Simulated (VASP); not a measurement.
# Li2Si (R-3m) in VASP: single point with PBEsol

Aim: the single point of Li2Si with PBEsol.

Program: VASP 6.6.1. These are calculated values, not measurements. Logs are shortened: lines on timing, memory, paths and dates and some standing lists are left out, and cuts for length are marked.

## (1) The cell of the first run

The structure is trigonal, space group R-3m (No. 166). The conventional cell has a = 4.342 Å, b = 4.342 Å, c = 18.397 Å, α = 90.00°, β = 90.00°, γ = 120.00°. Within 3.4 Å of Li (site symmetry 3m) lie 6 Si at 2.59 to 2.98 Å and 7 Li at 2.68 to 3.14 Å. Within 3.5 Å of Li (site symmetry 3m) lie 4 Si at 2.64 to 2.79 Å and 7 Li at 2.83 to 3.14 Å. Si (site symmetry 3m) has 1 Si at 2.26 Å and 10 Li at 2.59 to 2.98 Å within 3.0 Å.

## (2) Single point, PBEsol

INCAR reads:

```
PREC = Accurate ; ENCUT = 520
EDIFF = 1E-6 ; ISMEAR = 1
SIGMA = 0.1 ; LREAL = False
LASPH = True ; NELM = 100
ALGO = Normal ; ISIF = 2
LWAVE = False ; LCHARG = False
GGA = PS ; NBANDS = 19
```

KPOINTS reads:

```
Automatic mesh
0
Gamma
  6 6 6
```

POSCAR reads:

```
Li2Si
1.0
    2.1709694900      1.2534098200      6.1324290000
   -2.1709694900      1.2534098200      6.1324290000
    0.0000000000     -2.5068196400      6.1324290000
Li Si
4 2
Direct
    0.3590013400      0.3590013400      0.3590013400
    0.6409986600      0.6409986600      0.6409986600
    0.7949524500      0.7949524500      0.7949524500
    0.2050475500      0.2050475500      0.2050475500
    0.0614666400      0.0614666400      0.0614666400
    0.9385333600      0.9385333600      0.9385333600
```

Potentials or basis: VASP PAW PBE potentials, release 64 (Li_sv, Si).

Run with:

```
> cat potpaw_PBE.64/Li_sv/POTCAR potpaw_PBE.64/Si/POTCAR > POTCAR
> mpirun -np 1 vasp_std > vasp.out
```

OUTCAR:

```text
PREC = Accurate
   ENCUT = 520
   EDIFF = 1E-6
   ISMEAR = 1
   LREAL = False
   LASPH = True
   NELM = 100
   ISIF = 2
   GGA = PS

 ion  position               nearest neighbor table
   1  0.359  0.359  0.359-   5 2.59   5 2.59   5 2.59
   2  0.641  0.641  0.641-   6 2.59   6 2.59   6 2.59
   3  0.795  0.795  0.795-   6 2.64   5 2.79   5 2.79   5 2.79
   4  0.205  0.205  0.205-   5 2.64   6 2.79   6 2.79   6 2.79
   5  0.061  0.061  0.061-   6 2.26   1 2.59   1 2.59   1 2.59   4 2.64   3 2.79   3 2.79   3 2.79

   6  0.939  0.939  0.939-   5 2.26   2 2.59   2 2.59   2 2.59   3 2.64   4 2.79   4 2.79   4 2.79

  LATTYP: Found a trigonal (rhomboedric) cell.
 ALAT       =     6.6250154825
 COS(alpha) =     0.7852349334

  Lattice vectors:

 A1 = (   2.1709694900,   1.2534098200,   6.1324290000)
 A2 = (  -2.1709694900,   1.2534098200,   6.1324290000)
 A3 = (   0.0000000000,  -2.5068196400,   6.1324290000)

Analysis of symmetry for initial positions (statically):
=====================================================================
 Subroutine PRICEL returns:
 Original cell was already a primitive cell.

 Routine SETGRP: Setting up the symmetry group for a
 trigonal (rhombohedral) supercell.

 Subroutine GETGRP returns: Found 12 space group operations
 (whereof 12 operations were pure point group operations)
 out of a pool of 12 trial point group operations.

The static configuration has the point symmetry D_3d.

Analysis of symmetry for dynamics (positions and initial velocities):
=====================================================================
 Subroutine PRICEL returns:
 Original cell was already a primitive cell.

 Routine SETGRP: Setting up the symmetry group for a
 trigonal (rhombohedral) supercell.

 Subroutine GETGRP returns: Found 12 space group operations
 (whereof 12 operations were pure point group operations)
 out of a pool of 12 trial point group operations.

The dynamic configuration has the point symmetry D_3d.

 Subroutine INISYM returns: Found 12 space group operations
 (whereof 12 operations are pure point group operations),
 and found     1 'primitive' translations

----------------------------------------------------------------------------------------

                                     Primitive cell

  volume of cell :     100.1222

  direct lattice vectors                    reciprocal lattice vectors
     2.170969490  1.253409820  6.132429000     0.230311850  0.132970609  0.054355841
    -2.170969490  1.253409820  6.132429000    -0.230311850  0.132970609  0.054355841
     0.000000000 -2.506819640  6.132429000     0.000000000 -0.265941217  0.054355841

  length of vectors
     6.625015483  6.625015483  6.625015483     0.271439291  0.271439291  0.271439291

  position of ions in fractional coordinates (direct lattice)
     0.359001340  0.359001340  0.359001340
     0.640998660  0.640998660  0.640998660
     0.794952450  0.794952450  0.794952450
     0.205047550  0.205047550  0.205047550
     0.061466640  0.061466640  0.061466640
     0.938533360  0.938533360  0.938533360

  ion indices of the primitive-cell ions
   primitive index   ion index
                 1           1
                 2           2
                 3           3
                 4           4
                 5           5
                 6           6

----------------------------------------------------------------------------------------

 KPOINTS: Automatic mesh

Automatic generation of k-mesh.
 Grid dimensions read from file:
 generate k-points for:    6    6    6

 Generating k-lattice:

  Cartesian coordinates                     Fractional coordinates (reciprocal lattice)
     0.038385308  0.022161768  0.009059307     0.166666667  0.000000000  0.000000000
    -0.038385308  0.022161768  0.009059307     0.000000000  0.166666667  0.000000000
     0.000000000 -0.044323536  0.009059307     0.000000000  0.000000000  0.166666667

  Length of vectors
     0.045239882  0.045239882  0.045239882

  Shift w.r.t. Gamma in fractional coordinates (k-lattice)
     0.000000000  0.000000000  0.000000000

 Subroutine IBZKPT returns following result:
 ===========================================

 Found     32 irreducible k-points:

 Following reciprocal coordinates:
            Coordinates               Weight
  0.000000  0.000000  0.000000      1.000000
  0.166667  0.000000 -0.000000      6.000000
  0.333333 -0.000000 -0.000000      6.000000
  0.500000 -0.000000 -0.000000      3.000000
  0.166667  0.166667 -0.000000      6.000000
  0.333333  0.166667 -0.000000     12.000000
[... 16 lines left out ...]
  0.500000  0.500000  0.166667      6.000000
 -0.333333  0.500000  0.166667     12.000000
 [... further k-points ...]
   k-points           NKPTS =     32   k-points in BZ     NKDIM =     32   number of bands    NBANDS=     19
   number of dos      NEDOS =    301   number of ions     NIONS =      6
   total plane-waves  NPLWV = 125000
   dimension x,y,z NGX =    50 NGY =   50 NGZ =   50
   dimension x,y,z NGXF=   100 NGYF=  100 NGZF=  100
   ions per type =               4   2
   NGX,Y,Z   is equivalent  to a cutoff of  12.55, 12.55, 12.55 a.u.
   NGXF,Y,Z  is equivalent  to a cutoff of  25.09, 25.09, 25.09 a.u.
 SYSTEM =  unknown system
   PREC   = accura    normal or accurate (medium, high low for compatibility)
   ISTART =      0    job   : 0-new  1-cont  2-samecut
   ICHARG =      2    charge: 1-file 2-atom 10-const
   ISPIN  =      1    spin polarized calculation?
   LNONCOLLINEAR =      F non collinear calculations
   LSORBIT =      F    spin-orbit coupling
   LASPH  =      T    aspherical Exc in radial PAW
   ENCUT  =  520.0 eV  38.22 Ry    6.18 a.u.  12.32 12.32 12.32*2*pi/ulx,y,z
   NELM   =    100;   NELMIN=  2; NELMDL= -5     # of ELM steps
   EDIFF  = 0.1E-05   stopping-criterion for ELM
   LREAL  =      F    real-space projection
   EDIFFG = 0.1E-04   stopping-criterion for IOM
   NSW    =      0    number of steps for IOM
   IBRION =     -1    ionic relax: 0-MD 1-quasi-New 2-CG
   NFREE  =      0    steps in history (QN), initial steepest desc. (CG)
   ISIF   =      2    stress and relaxation
   ISYM   =      2    0-nonsym 1-usesym 2-fastsym
   POTIM  = 0.5000    time-step for ionic-motion
   TEBEG  =    0.0;   TEEND  =   0.0 temperature during run
   PSTRESS=    0.0 pullay stress
   NELECT =      20.0000    total number of electrons
   NUPDOWN=      -1.0000    fix difference up-down
   EMIN   =  10.00;   EMAX   =-10.00  energy-range for DOS
   EFERMI =   0.00;   METHOD = LEGACY
   ISMEAR =     1;   SIGMA  =   0.10  broadening in eV -4-tet -1-fermi 0-gaus
   EFERMI_NEDOS =   21; number of points for ismear=-14 and -15
   IALGO  =     38    algorithm
   IMIX   =      4    mixing-type and parameters
     AMIX     =   0.40;   BMIX     =  1.00
     AMIX_MAG =   1.60;   BMIX_MAG =  1.00
  volume/ion in A,a.u.               =      16.69       112.61
  Fermi-wavevector in a.u.,A,eV,Ry     =   0.956991  1.808451 12.460654  0.915832
  Thomas-Fermi vector in A             =   2.085969
   LORBIT       =      0    0 simple, 1 ext, 2 COOP (PROOUT), +10 PAW based schemes
   GGA     = PS    functional components
   LHFCALC =     F    Hartree Fock is set to
   AEXX    =    0.0000 exact exchange contribution
   IVDW    =     0    specifies the selected vdW correction
   LEPSILON=     F    determine dielectric tensor
   LRPA    =     F    only Hartree local field effects (RPA)
 non-spin polarized calculation
 Methfessel and Paxton  Order N= 1 SIGMA  =   0.10
  energy-cutoff  :      520.00
  volume of cell :      100.12
 maximum number of plane-waves:      2711
 NGX is ok and might be reduce to    50
   NGX = 25   NGY = 25   NGZ = 25

 number of electron      20.0000005 magnetization

 Free energy of the ion-electron system (eV)
  ---------------------------------------------------
  ext. energy  EPLUGINS =         0.00000000
  ---------------------------------------------------
  free energy    TOTEN  =       -20.69566243 eV

  energy without entropy =      -20.69456614  energy(sigma->0) =      -20.69529700

 E-fermi :   3.1101     XC(G=0):  -8.4881

 val. band max:        3.1088607822   @ k =  -0.1667   0.3333   0.1667
 cond. band min:       3.1981196098   @ k =  -0.3333   0.3333   0.1667
 fundamental gap:      0.0892588276
 Fermi energy:         3.1100998015

 k-point     1 :       0.0000    0.0000    0.0000
  band No.  band energies     occupation
      1     -42.4612      2.00000
      2     -42.4416      2.00000
      3     -42.1855      2.00000
      4     -42.1439      2.00000
      5      -6.2391      2.00000
      6      -2.8277      2.00000
[... 11 lines left out ...]
     18       8.4184      0.00000
     19       9.7106      0.00000

 k-point     2 :       0.1667    0.0000   -0.0000
  band No.  band energies     occupation
      1     -42.4600      2.00000
      2     -42.4427      2.00000
      3     -42.1830      2.00000
      4     -42.1464      2.00000
      5      -6.1225      2.00000
      6      -2.7064      2.00000
[... 11 lines left out ...]
     18       9.2824      0.00000
     19       9.4055      0.00000

 k-point     3 :       0.3333   -0.0000   -0.0000
  band No.  band energies     occupation
      1     -42.4570      2.00000
      2     -42.4457      2.00000
      3     -42.1766      2.00000
      4     -42.1527      2.00000
      5      -5.8535      2.00000
      6      -2.4184      2.00000
[... 11 lines left out ...]
     18       9.9214      0.00000
     19      10.0986      0.00000

 k-point     4 :       0.5000   -0.0000   -0.0000
  band No.  band energies     occupation
      1     -42.4545      2.00000
      2     -42.4481      2.00000
      3     -42.1715      2.00000
      4     -42.1578      2.00000
      5      -5.6940      2.00000
      6      -2.2416      2.00000
[... 11 lines left out ...]
     18      10.2562      0.00000
     19      11.8371      0.00000

 k-point     5 :       0.1667    0.1667   -0.0000
  band No.  band energies     occupation
      1     -42.4600      2.00000
      2     -42.4427      2.00000
      3     -42.1829      2.00000
      4     -42.1464      2.00000
      5      -6.1144      2.00000
      6      -2.7760      2.00000
[... 11 lines left out ...]
     18       8.9619      0.00000
     19       9.2032      0.00000

 k-point     6 :       0.3333    0.1667   -0.0000
  band No.  band energies     occupation
      1     -42.4579      2.00000
      2     -42.4448      2.00000
      3     -42.1785      2.00000
      4     -42.1508      2.00000
      5      -5.9141      2.00000
      6      -2.6011      2.00000
[... 11 lines left out ...]
     18       9.5522      0.00000
     19       9.6452      0.00000

 k-point     7 :       0.5000    0.1667   -0.0000
  band No.  band energies     occupation
      1     -42.4545      2.00000
      2     -42.4480      2.00000
      3     -42.1715      2.00000
      4     -42.1577      2.00000
      5      -5.6891      2.00000
      6      -2.3035      2.00000
[... 11 lines left out ...]
     18       9.6704      0.00000
     19      10.8227      0.00000

 k-point     8 :      -0.3333    0.1667    0.0000
  band No.  band energies     occupation
      1     -42.4545      2.00000
      2     -42.4480      2.00000
      3     -42.1715      2.00000
      4     -42.1577      2.00000
      5      -5.7002      2.00000
      6      -2.2034      2.00000
[... 256 lines left out ...]
 k-point    20 :       0.5000    0.3333    0.1667
  band No.  band energies     occupation
      1     -42.4578      2.00000
      2     -42.4449      2.00000
      3     -42.1785      2.00000
      4     -42.1509      2.00000
      5      -5.8751      2.00000
      6      -2.8677      2.00000
[... 11 lines left out ...]
     18       9.0957      0.00000
     19       9.5822      0.00000

 k-point    21 :      -0.3333    0.3333    0.1667
  band No.  band energies     occupation
      1     -42.4544      2.00000
      2     -42.4480      2.00000
      3     -42.1715      2.00000
      4     -42.1577      2.00000
      5      -5.6706      2.00000
      6      -2.4399      2.00000
[... 11 lines left out ...]
     18      10.7299      0.00000
     19      10.8683      0.00000

 k-point    22 :      -0.1667    0.3333    0.1667
  band No.  band energies     occupation
      1     -42.4545      2.00000
      2     -42.4480      2.00000
      3     -42.1715      2.00000
      4     -42.1577      2.00000
      5      -5.6932      2.00000
      6      -2.2590      2.00000
[... 11 lines left out ...]
     18      10.2421      0.00000
     19      10.5780      0.00000

 k-point    23 :       0.5000    0.5000    0.1667
  band No.  band energies     occupation
      1     -42.4569      2.00000
      2     -42.4457      2.00000
      3     -42.1766      2.00000
      4     -42.1527      2.00000
      5      -5.7995      2.00000
      6      -2.7987      2.00000
[... 11 lines left out ...]
     18       9.3821      0.00000
     19       9.8401      0.00000

 k-point    24 :      -0.3333    0.5000    0.1667
  band No.  band energies     occupation
      1     -42.4545      2.00000
      2     -42.4480      2.00000
      3     -42.1715      2.00000
      4     -42.1577      2.00000
      5      -5.6634      2.00000
      6      -2.4861      2.00000
[... 11 lines left out ...]
     18      10.0386      0.00000
     19      10.7938      0.00000

 [... further k-points ...]
[... 5 lines left out ...]
  --------------------------------------------------------------------------------------
  -------------------------------------------------------------------------------------
  Total       -0.2936912     -0.2936912     -0.2686384      0.0000000      0.0000000     -0.0000000
  in kB       -4.6997086     -4.6997086     -4.2988077      0.0000000      0.0000000     -0.0000000
  external PRESSURE =      -4.5660750 kB  Pullay stress =       0.0000000 kB

 VOLUME and BASIS-vectors are now :
 -----------------------------------------------------------------------------
  energy-cutoff  :      520.00
  volume of cell :      100.12
      direct lattice vectors                 reciprocal lattice vectors
     2.170969490  1.253409820  6.132429000     0.230311850  0.132970609  0.054355841
    -2.170969490  1.253409820  6.132429000    -0.230311850  0.132970609  0.054355841
     0.000000000 -2.506819640  6.132429000     0.000000000 -0.265941217  0.054355841

 POSITION                                       TOTAL-FORCE (eV/Angst)
 -----------------------------------------------------------------------------------
      0.00000      0.00000      6.60465         0.000000     -0.000000     -0.094276
      0.00000      0.00000     11.79264         0.000000      0.000000      0.094276
      0.00000      0.00000     14.62497         0.000000     -0.000000     -0.017941
      0.00000      0.00000      3.77232         0.000000     -0.000000      0.017941
      0.00000      0.00000      1.13082         0.000000      0.000000      0.152169
      0.00000      0.00000     17.26647         0.000000     -0.000000     -0.152169
 -----------------------------------------------------------------------------------
    total drift:                               -0.000000      0.000000     -0.000000

  FREE ENERGIE OF THE ION-ELECTRON SYSTEM (eV)
  ---------------------------------------------------
  free  energy   TOTEN  =       -20.6956624343 eV

  energy  without entropy=      -20.6945661368  energy(sigma->0) =      -20.69529700
```

Wall time 71 s (1 thread of Intel Xeon Platinum 8488C (Sapphire Rapids), shared host); peak memory 0.33 GiB.

Results:

```yaml
Free_energy: -20.6957 eV
Largest_force: 0.152 eV/Å
Band_gap_on_the_k_mesh: zero (bands 10 and 11 overlap by 2.24 eV)
```

Forces on the atoms (eV/Å):
```
Li   0.000  0.000 -0.094
Li   0.000  0.000  0.094
Li   0.000  0.000 -0.018
Li   0.000  0.000  0.018
Si   0.000  0.000  0.152
Si   0.000  0.000 -0.152
```

Levels at points of the mesh, in eV from the Fermi level:
```
           k point  band 6  band 7  band 8  band 9  band 10  band 11  band 12  band 13  band 14  band 15
(0.00, 0.00, 0.00)   -5.94   -3.40   -0.71   -0.71     1.52     1.52     2.38     2.68     2.68     3.77
(0.50, 0.00, 0.00)   -5.35   -3.82   -2.32   -1.89    -1.24     0.22     1.43     2.40     3.58     5.89
(0.50, 0.50, 0.00)   -5.55   -3.59   -2.47   -2.13    -1.15     1.33     2.04     2.17     3.68     4.26
(0.50, 0.50, 0.50)   -6.61   -1.59   -0.85   -0.85     0.89     2.09     2.09     2.72     2.75     2.75
```

Caveat: the cutoff is under 1.25 times the usual one of these potentials, so pressure, stress and relaxed cells hold a basis-set (Pulay) error; the PAW data sets were made with another functional, which shifts forces and pressure a little.

The gap in the log of VASP goes by the Fermi energy; the results here count the filled bands.